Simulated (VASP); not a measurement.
# B2Ru (Pmmn) in VASP: notebook

The runs below take B2Ru through relaxation of cell and atoms, with BLYP+D3(BJ), PBEsol+D3(BJ).

Everything below comes from runs of VASP 6.6.1. Logs are shortened: lines on timing, memory, paths and dates and some standing lists are left out, and cuts for length are marked.

## (1) The cell of the first run

It takes space group Pmmn (No. 59, orthorhombic). Conventional cell: a = 2.865 Å, b = 4.645 Å, c = 4.045 Å, α = 90.00°, β = 90.00°, γ = 90.00°. Within 2.4 Å of B (site symmetry m) lie 3 B at 1.77 to 1.90 Å and 4 Ru at 2.16 to 2.25 Å. Within 3.0 Å of Ru (site symmetry mm2) lie 8 B at 2.16 to 2.25 Å and 6 Ru at 2.87 to 2.99 Å.

## (2) Relaxation of cell and atoms, BLYP+D3(BJ)

Contents of INCAR:

```
  AGGAC = 1.0
  AGGAX = 1.0
  ALDAC = 0.0
  ALDAX = 1.0
  ALGO = Normal
  EDIFF = 1E-6
  EDIFFG = -0.01
  ENCUT = 600
  GGA = B5
  IBRION = 2
  ISIF = 3
  ISMEAR = 1
  IVDW = 12
  LASPH = True
  LCHARG = False
  LREAL = False
  LWAVE = False
  NELM = 100
  NSW = 100
  PREC = Accurate
  SIGMA = 0.15
  VDW_A1 = 0.4298
  VDW_A2 = 4.2359
  VDW_S6 = 1.0
  VDW_S8 = 2.6996
```

Contents of KPOINTS:

```
k-points
0
Gamma
  7 5 5
```

Contents of POSCAR:

```
B2Ru
1.0
    2.8650000000      0.0000000000      0.0000000000
    0.0000000000      4.6450000000      0.0000000000
    0.0000000000      0.0000000000      4.0450000000
B Ru
4 2
Direct
    0.0000000000      0.8090000000      0.3610000000
    0.0000000000      0.1910000000      0.3610000000
    0.5000000000      0.3090000000      0.6390000000
    0.5000000000      0.6910000000      0.6390000000
    0.0000000000      0.0000000000      0.8492000000
    0.5000000000      0.5000000000      0.1508000000
```

Potentials or basis: VASP PAW PBE potentials, release 64 (B, Ru_pv).

Launch:

```bash
> cat potpaw_PBE.64/B/POTCAR potpaw_PBE.64/Ru_pv/POTCAR > POTCAR
> mpirun -np 1 vasp_std > vasp.out
```

OUTCAR:

```text
EDIFF = 1E-6
   EDIFFG = -0.01
   ENCUT = 600
   GGA = B5
   IBRION = 2
   ISIF = 3
   ISMEAR = 1
   IVDW = 12
   LASPH = True
   LREAL = False
   NELM = 100
   NSW = 100
   PREC = Accurate
 IVDW          = 12

 ion  position               nearest neighbor table
   1  0.000  0.809  0.361-   2 1.77   4 1.90   4 1.90   5 2.16   6 2.20   6 2.20   5 2.25
   2  0.000  0.191  0.361-   1 1.77   3 1.90   3 1.90   5 2.16   6 2.20   6 2.20   5 2.25
   3  0.500  0.309  0.639-   4 1.77   2 1.90   2 1.90   6 2.16   5 2.20   5 2.20   6 2.25
   4  0.500  0.691  0.639-   3 1.77   1 1.90   1 1.90   6 2.16   5 2.20   5 2.20   6 2.25
   5  0.000  0.000  0.849-   1 2.16   2 2.16   3 2.20   4 2.20   3 2.20   4 2.20   1 2.25   2 2.25
                             6 2.99   6 2.99   6 2.99   6 2.99
   6  0.500  0.500  0.151-   3 2.16   4 2.16   1 2.20   2 2.20   1 2.20   2 2.20   3 2.25   4 2.25
                             5 2.99   5 2.99   5 2.99   5 2.99

  LATTYP: Found a simple orthorhombic cell.
 ALAT       =     2.8650000000
 B/A-ratio  =     1.4118673647
 C/A-ratio  =     1.6212914485

  Lattice vectors:

 A1 = (  -2.8650000000,   0.0000000000,   0.0000000000)
 A2 = (   0.0000000000,   0.0000000000,   4.0450000000)
 A3 = (   0.0000000000,   4.6450000000,   0.0000000000)

Analysis of symmetry for initial positions (statically):
=====================================================================
 Subroutine PRICEL returns:
 Original cell was already a primitive cell.

 Routine SETGRP: Setting up the symmetry group for a
 simple orthorhombic supercell.

 Subroutine GETGRP returns: Found  8 space group operations
 (whereof  4 operations were pure point group operations)
 out of a pool of  8 trial point group operations.

The static configuration has the point symmetry C_2v.
 The point group associated with its full space group is D_2h.

Analysis of symmetry for dynamics (positions and initial velocities):
=====================================================================
 Subroutine PRICEL returns:
 Original cell was already a primitive cell.

 Routine SETGRP: Setting up the symmetry group for a
 simple orthorhombic supercell.

 Subroutine GETGRP returns: Found  8 space group operations
 (whereof  4 operations were pure point group operations)
 out of a pool of  8 trial point group operations.

The dynamic configuration has the point symmetry C_2v.
 The point group associated with its full space group is D_2h.

 Subroutine INISYM returns: Found  8 space group operations
 (whereof  4 operations are pure point group operations),
 and found     1 'primitive' translations

----------------------------------------------------------------------------------------

                                     Primitive cell

  volume of cell :      53.8306

  direct lattice vectors                    reciprocal lattice vectors
     2.865000000  0.000000000  0.000000000     0.349040140  0.000000000  0.000000000
     0.000000000  4.645000000  0.000000000     0.000000000  0.215285253  0.000000000
     0.000000000  0.000000000  4.045000000     0.000000000  0.000000000  0.247218789

  length of vectors
     2.865000000  4.645000000  4.045000000     0.349040140  0.215285253  0.247218789

  position of ions in fractional coordinates (direct lattice)
     0.000000000  0.809000000  0.361000000
     0.000000000  0.191000000  0.361000000
     0.500000000  0.309000000  0.639000000
     0.500000000  0.691000000  0.639000000
     0.000000000  0.000000000  0.849200000
     0.500000000  0.500000000  0.150800000

  ion indices of the primitive-cell ions
   primitive index   ion index
                 1           1
                 2           2
                 3           3
                 4           4
                 5           5
                 6           6

----------------------------------------------------------------------------------------

 KPOINTS: k-points

Automatic generation of k-mesh.
 Grid dimensions read from file:
 generate k-points for:    7    5    5

 Generating k-lattice:

  Cartesian coordinates                     Fractional coordinates (reciprocal lattice)
     0.049862877  0.000000000  0.000000000     0.142857143  0.000000000  0.000000000
     0.000000000  0.043057051  0.000000000     0.000000000  0.200000000  0.000000000
     0.000000000  0.000000000  0.049443758     0.000000000  0.000000000  0.200000000

  Length of vectors
     0.049862877  0.043057051  0.049443758

  Shift w.r.t. Gamma in fractional coordinates (k-lattice)
     0.000000000  0.000000000  0.000000000

 Subroutine IBZKPT returns following result:
 ===========================================

 Found     36 irreducible k-points:

 Following reciprocal coordinates:
            Coordinates               Weight
  0.000000  0.000000  0.000000      1.000000
  0.142857  0.000000  0.000000      2.000000
  0.285714  0.000000  0.000000      2.000000
  0.428571  0.000000  0.000000      2.000000
  0.000000  0.200000  0.000000      2.000000
  0.142857  0.200000  0.000000      4.000000
[... 16 lines left out ...]
  0.285714  0.400000  0.200000      8.000000
  0.428571  0.400000  0.200000      8.000000
 [... further k-points ...]
   k-points           NKPTS =     36   k-points in BZ     NKDIM =     36   number of bands    NBANDS=     24
   number of dos      NEDOS =    301   number of ions     NIONS =      6
   total plane-waves  NPLWV =  30720
   dimension x,y,z NGX =    24 NGY =   40 NGZ =   32
   dimension x,y,z NGXF=    48 NGYF=   80 NGZF=   64
   ions per type =               4   2
   NGX,Y,Z   is equivalent  to a cutoff of  13.93, 14.32, 13.15 a.u.
   NGXF,Y,Z  is equivalent  to a cutoff of  27.85, 28.63, 26.30 a.u.
 SYSTEM =  unknown system
   PREC   = accura    normal or accurate (medium, high low for compatibility)
   ISTART =      0    job   : 0-new  1-cont  2-samecut
   ICHARG =      2    charge: 1-file 2-atom 10-const
   ISPIN  =      1    spin polarized calculation?
   LNONCOLLINEAR =      F non collinear calculations
   LSORBIT =      F    spin-orbit coupling
   LASPH  =      T    aspherical Exc in radial PAW
   ENCUT  =  600.0 eV  44.10 Ry    6.64 a.u.   5.72  9.28  8.08*2*pi/ulx,y,z
   NELM   =    100;   NELMIN=  2; NELMDL= -5     # of ELM steps
   EDIFF  = 0.1E-05   stopping-criterion for ELM
   LREAL  =      F    real-space projection
   EDIFFG = -.1E-01   stopping-criterion for IOM
   NSW    =    100    number of steps for IOM
   IBRION =      2    ionic relax: 0-MD 1-quasi-New 2-CG
   NFREE  =      1    steps in history (QN), initial steepest desc. (CG)
   ISIF   =      3    stress and relaxation
   ISYM   =      2    0-nonsym 1-usesym 2-fastsym
   POTIM  = 0.5000    time-step for ionic-motion
   TEBEG  =    0.0;   TEEND  =   0.0 temperature during run
   PSTRESS=    0.0 pullay stress
   NELECT =      40.0000    total number of electrons
   NUPDOWN=      -1.0000    fix difference up-down
   EMIN   =  10.00;   EMAX   =-10.00  energy-range for DOS
   EFERMI =   0.00;   METHOD = LEGACY
   ISMEAR =     1;   SIGMA  =   0.15  broadening in eV -4-tet -1-fermi 0-gaus
   EFERMI_NEDOS =   21; number of points for ismear=-14 and -15
   IALGO  =     38    algorithm
   IMIX   =      4    mixing-type and parameters
     AMIX     =   0.40;   BMIX     =  1.00
     AMIX_MAG =   1.60;   BMIX_MAG =  1.00
  volume/ion in A,a.u.               =       8.97        60.54
  Fermi-wavevector in a.u.,A,eV,Ry     =   1.482809  2.802103 29.915435  2.198722
  Thomas-Fermi vector in A             =   2.596549
   LORBIT       =      0    0 simple, 1 ext, 2 COOP (PROOUT), +10 PAW based schemes
   GGA     = B5    functional components
   LHFCALC =     F    Hartree Fock is set to
   AEXX    =    0.0000 exact exchange contribution
   IVDW    =    12    specifies the selected vdW correction
   LEPSILON=     F    determine dielectric tensor
   LRPA    =     F    only Hartree local field effects (RPA)
 conjugate gradient relaxation of ions
 non-spin polarized calculation
 Methfessel and Paxton  Order N= 1 SIGMA  =   0.15
  energy-cutoff  :      600.00
  volume of cell :       53.83
 maximum number of plane-waves:      1813
 NGX is ok and might be reduce to    24
   NGX = 11   NGY = 19   NGZ = 17

--------------------------------------- Ionic step        1  -------------------------------------------

 number of electron      40.0000001 magnetization

 Free energy of the ion-electron system (eV)
  ---------------------------------------------------
  ext. energy  EPLUGINS =         0.00000000
  ---------------------------------------------------
  free energy    TOTEN  =       -41.17115120 eV

  energy without entropy =      -41.17466042  energy(sigma->0) =      -41.17232094

------------------------ aborting loop because EDIFF is reached ----------------------------------------

 Edisp (eV)   -4.74846

 E8    (eV) :    -3.3568

  FORCE on cell =-STRESS in cart. coord.  units (eV):
  Direction    XX          YY          ZZ          XY          YZ          ZX
  --------------------------------------------------------------------------------------
  -------------------------------------------------------------------------------------
  Total      -1.17525    -0.40725    -0.42648     0.00000     0.00000     0.00000
  in kB     -34.97932   -12.12115   -12.69354     0.00000     0.00000     0.00000
  external pressure =      -19.93 kB  Pullay stress =        0.00 kB
[... 245 lines left out ...]
  energy  without entropy=      -45.9379073470  energy(sigma->0) =      -45.93520344

--------------------------------------- Ionic step        7  -------------------------------------------

 number of electron      40.0000000 magnetization

 Free energy of the ion-electron system (eV)
  ---------------------------------------------------
  ext. energy  EPLUGINS =         0.00000000
  ---------------------------------------------------
  free energy    TOTEN  =       -41.15108684 eV

  energy without entropy =      -41.15507991  energy(sigma->0) =      -41.15241787

 E-fermi :  11.0922     XC(G=0): -12.4886

 val. band max:       11.0142365523   @ k =   0.2857   0.0000   0.2000
 cond. band min:      11.1695698858   @ k =   0.0000   0.0000   0.0000
 fundamental gap:      0.1553333335
 Fermi energy:        11.0921673920

 k-point     1 :       0.0000    0.0000    0.0000
  band No.  band energies     occupation
      1     -32.6436      2.00000
      2     -32.6037      2.00000
      3     -32.4154      2.00000
      4     -32.1781      2.00000
      5     -32.1331      2.00000
      6     -32.0679      2.00000
[... 637 lines left out ...]
     23      13.7945     -0.00000
     24      14.2382      0.00000

 [... further k-points ...]

------------------------ aborting loop because EDIFF is reached ----------------------------------------

 Edisp (eV)   -4.78281

 E8    (eV) :    -3.3811

  FORCE on cell =-STRESS in cart. coord.  units (eV):
  Direction    XX          YY          ZZ          XY          YZ          ZX
  --------------------------------------------------------------------------------------
  -------------------------------------------------------------------------------------
  Total       0.03957    -0.01885     0.01365     0.00000     0.00000     0.00000
  in kB       1.18616    -0.56508     0.40904     0.00000     0.00000     0.00000
  external pressure =        0.34 kB  Pullay stress =        0.00 kB
[... 21 lines left out ...]
  FREE ENERGIE OF THE ION-ELECTRON SYSTEM (eV)
  ---------------------------------------------------
  free  energy   TOTEN  =       -45.9338923291 eV

  energy  without entropy=      -45.9378853959  energy(sigma->0) =      -45.93522335

 reached required accuracy - stopping structural energy minimisation
```

Run time: 4.3 min. Hardware: 1 thread of AMD EPYC 7R13, shared host; peak memory 0.19 GiB.

Results:

* Free energy: -45.9339 eV
* Relaxed volume: 8.91 Å³/atom
* Relaxed cell: a = 2.851 Å, b = 4.639 Å, c = 4.042 Å, α = 90.00°, β = 90.00°, γ = 90.00°
* Space group after relaxing (to 0.1 Å): Pmmn (No. 59)
* Energy gained by relaxing: 2.4 meV/atom
* Ionic steps: 7
* Pressure after relaxing: 0.0 GPa
* Largest force after relaxing: 0.005 eV/Å
* Band gap on the k mesh: zero (bands 20 and 21 overlap by 1.25 eV)
* Dispersion energy per atom: -0.797 eV

Forces on the atoms (eV/Å):
```
B    0.000 -0.005 -0.002
B    0.000  0.005 -0.002
B    0.000 -0.005  0.002
B    0.000  0.005  0.002
Ru   0.000  0.000 -0.004
Ru   0.000  0.000  0.004
```

The path:
```
step  energy change (eV)  largest force (eV/Å)  pressure (GPa)  volume (Å³)
   1              0.0000                0.3151           -1.99        53.83
   2             -0.0045                0.4233            3.38        52.97
   3             -0.0116                0.1105            0.96        53.34
   4             -0.0131                0.0491           -0.75        53.58
   5             -0.0136                0.0540           -0.21        53.50
   6             -0.0142                0.0112           -0.03        53.46
   7             -0.0143                0.0053            0.03        53.45
```

Final structure:
```
B Ru
1.0
     2.85054    0.00000    0.00000
     0.00000    4.63882    0.00000
     0.00000    0.00000    4.04198
B Ru
4 2
Direct
  0.00000 0.80715 0.36445
  0.00000 0.19285 0.36445
  0.50000 0.30715 0.63555
  0.50000 0.69285 0.63555
  0.00000 0.00000 0.84869
  0.50000 0.50000 0.15131
```

Caveat: the PAW data sets were made with another functional, which shifts forces and pressure a little.

## (3) Relaxation of cell and atoms, PBEsol+D3(BJ)

Contents of INCAR:

```
SYSTEM = B2Ru
ALGO = Normal
EDIFF = 1E-6
EDIFFG = -0.01
ENCUT = 600
GGA = PS
IBRION = 2
ISIF = 3
ISMEAR = 1
IVDW = 12
LASPH = .TRUE.
LCHARG = .FALSE.
LREAL = .FALSE.
LWAVE = .FALSE.
NELM = 60
NSW = 100
PREC = Accurate
SIGMA = 0.15
```

Contents of KPOINTS:

```
k-points
0
G
  7 5 5
  0 0 0
```

POSCAR is that of step 2.

Potentials or basis: VASP PAW PBE potentials, release 64 (B, Ru_pv).

Launch:

```bash
> cat potpaw_PBE.64/B/POTCAR potpaw_PBE.64/Ru_pv/POTCAR > POTCAR
> mpirun -np 1 vasp_std > vasp.out
```

Run time: 4.2 min. Hardware: 1 thread of AMD EPYC 7R13, shared host; peak memory 0.2 GiB.

The run converged. Its results:

| Item | Value |
| --- | --- |
| Free energy | -52.2778 eV |
| Relaxed volume | 8.68 Å³/atom |
| Relaxed cell | a = 2.820 Å, b = 4.608 Å, c = 4.007 Å, α = 90.00°, β = 90.00°, γ = 90.00° |
| Space group after relaxing (to 0.1 Å) | Pmmn (No. 59) |
| Energy gained by relaxing | 13.2 meV/atom |
| Ionic steps | 11 |
| Pressure after relaxing | 0.0 GPa |
| Largest force after relaxing | 0.005 eV/Å |
| Band gap on the k mesh | zero (bands 20 and 21 overlap by 1.30 eV) |
| Dispersion energy per atom | -0.314 eV |

Forces in eV/Å, atoms in the order of the input:
```
B    0.000  0.000 -0.001
B    0.000  0.000 -0.001
B    0.000  0.000  0.001
B    0.000  0.000  0.001
Ru   0.000  0.000 -0.005
Ru   0.000  0.000  0.005
```

Stress tensor (GPa, compression positive):
```
 0.09  0.00  0.00
 0.00  0.04  0.00
 0.00  0.00 -0.03
```

The path:
| step | energy change (eV) | largest force (eV/Å) | pressure (GPa) | volume (Å³) |
| --- | --- | --- | --- | --- |
| 1 | 0.0000 | 0.4784 | -10.06 | 53.83 |
| 2 | 0.0872 | 1.1383 | 19.48 | 49.56 |
| 3 | -0.0720 | 0.2272 | 0.63 | 52.05 |
| 4 | -0.0720 | 0.2219 | 0.89 | 52.01 |
| 5 | -0.0762 | 0.1004 | -0.15 | 52.04 |
| 6 | -0.0785 | 0.0404 | 0.20 | 52.03 |
| 7 | -0.0789 | 0.0231 | -0.20 | 52.10 |
| 8 | -0.0789 | 0.0194 | -0.32 | 52.11 |
| 9 | -0.0790 | 0.0153 | 0.25 | 52.03 |
| 10 | -0.0791 | 0.0096 | 0.06 | 52.06 |
| 11 | -0.0791 | 0.0050 | 0.03 | 52.06 |

Final structure:
```
B Ru
1.0
     2.81963    0.00000    0.00000
     0.00000    4.60831    0.00000
     0.00000    0.00000    4.00650
B Ru
4 2
Direct
  0.00000 0.80495 0.36237
  0.00000 0.19505 0.36237
  0.50000 0.30495 0.63763
  0.50000 0.69505 0.63763
  0.00000 0.00000 0.84953
  0.50000 0.50000 0.15047
```

Levels at points of the mesh, in eV from the Fermi level:
| k point | band 18 | band 19 | band 20 | band 21 | band 22 | band 23 |
| --- | --- | --- | --- | --- | --- | --- |
| (0.00, 0.00, 0.00) | -2.24 | -1.79 | -1.15 | 0.08 | 1.90 | 4.13 |

Caveat: the PAW data sets were made with another functional, which shifts forces and pressure a little.

The gap in the log of VASP goes by the Fermi energy; the results here count the filled bands.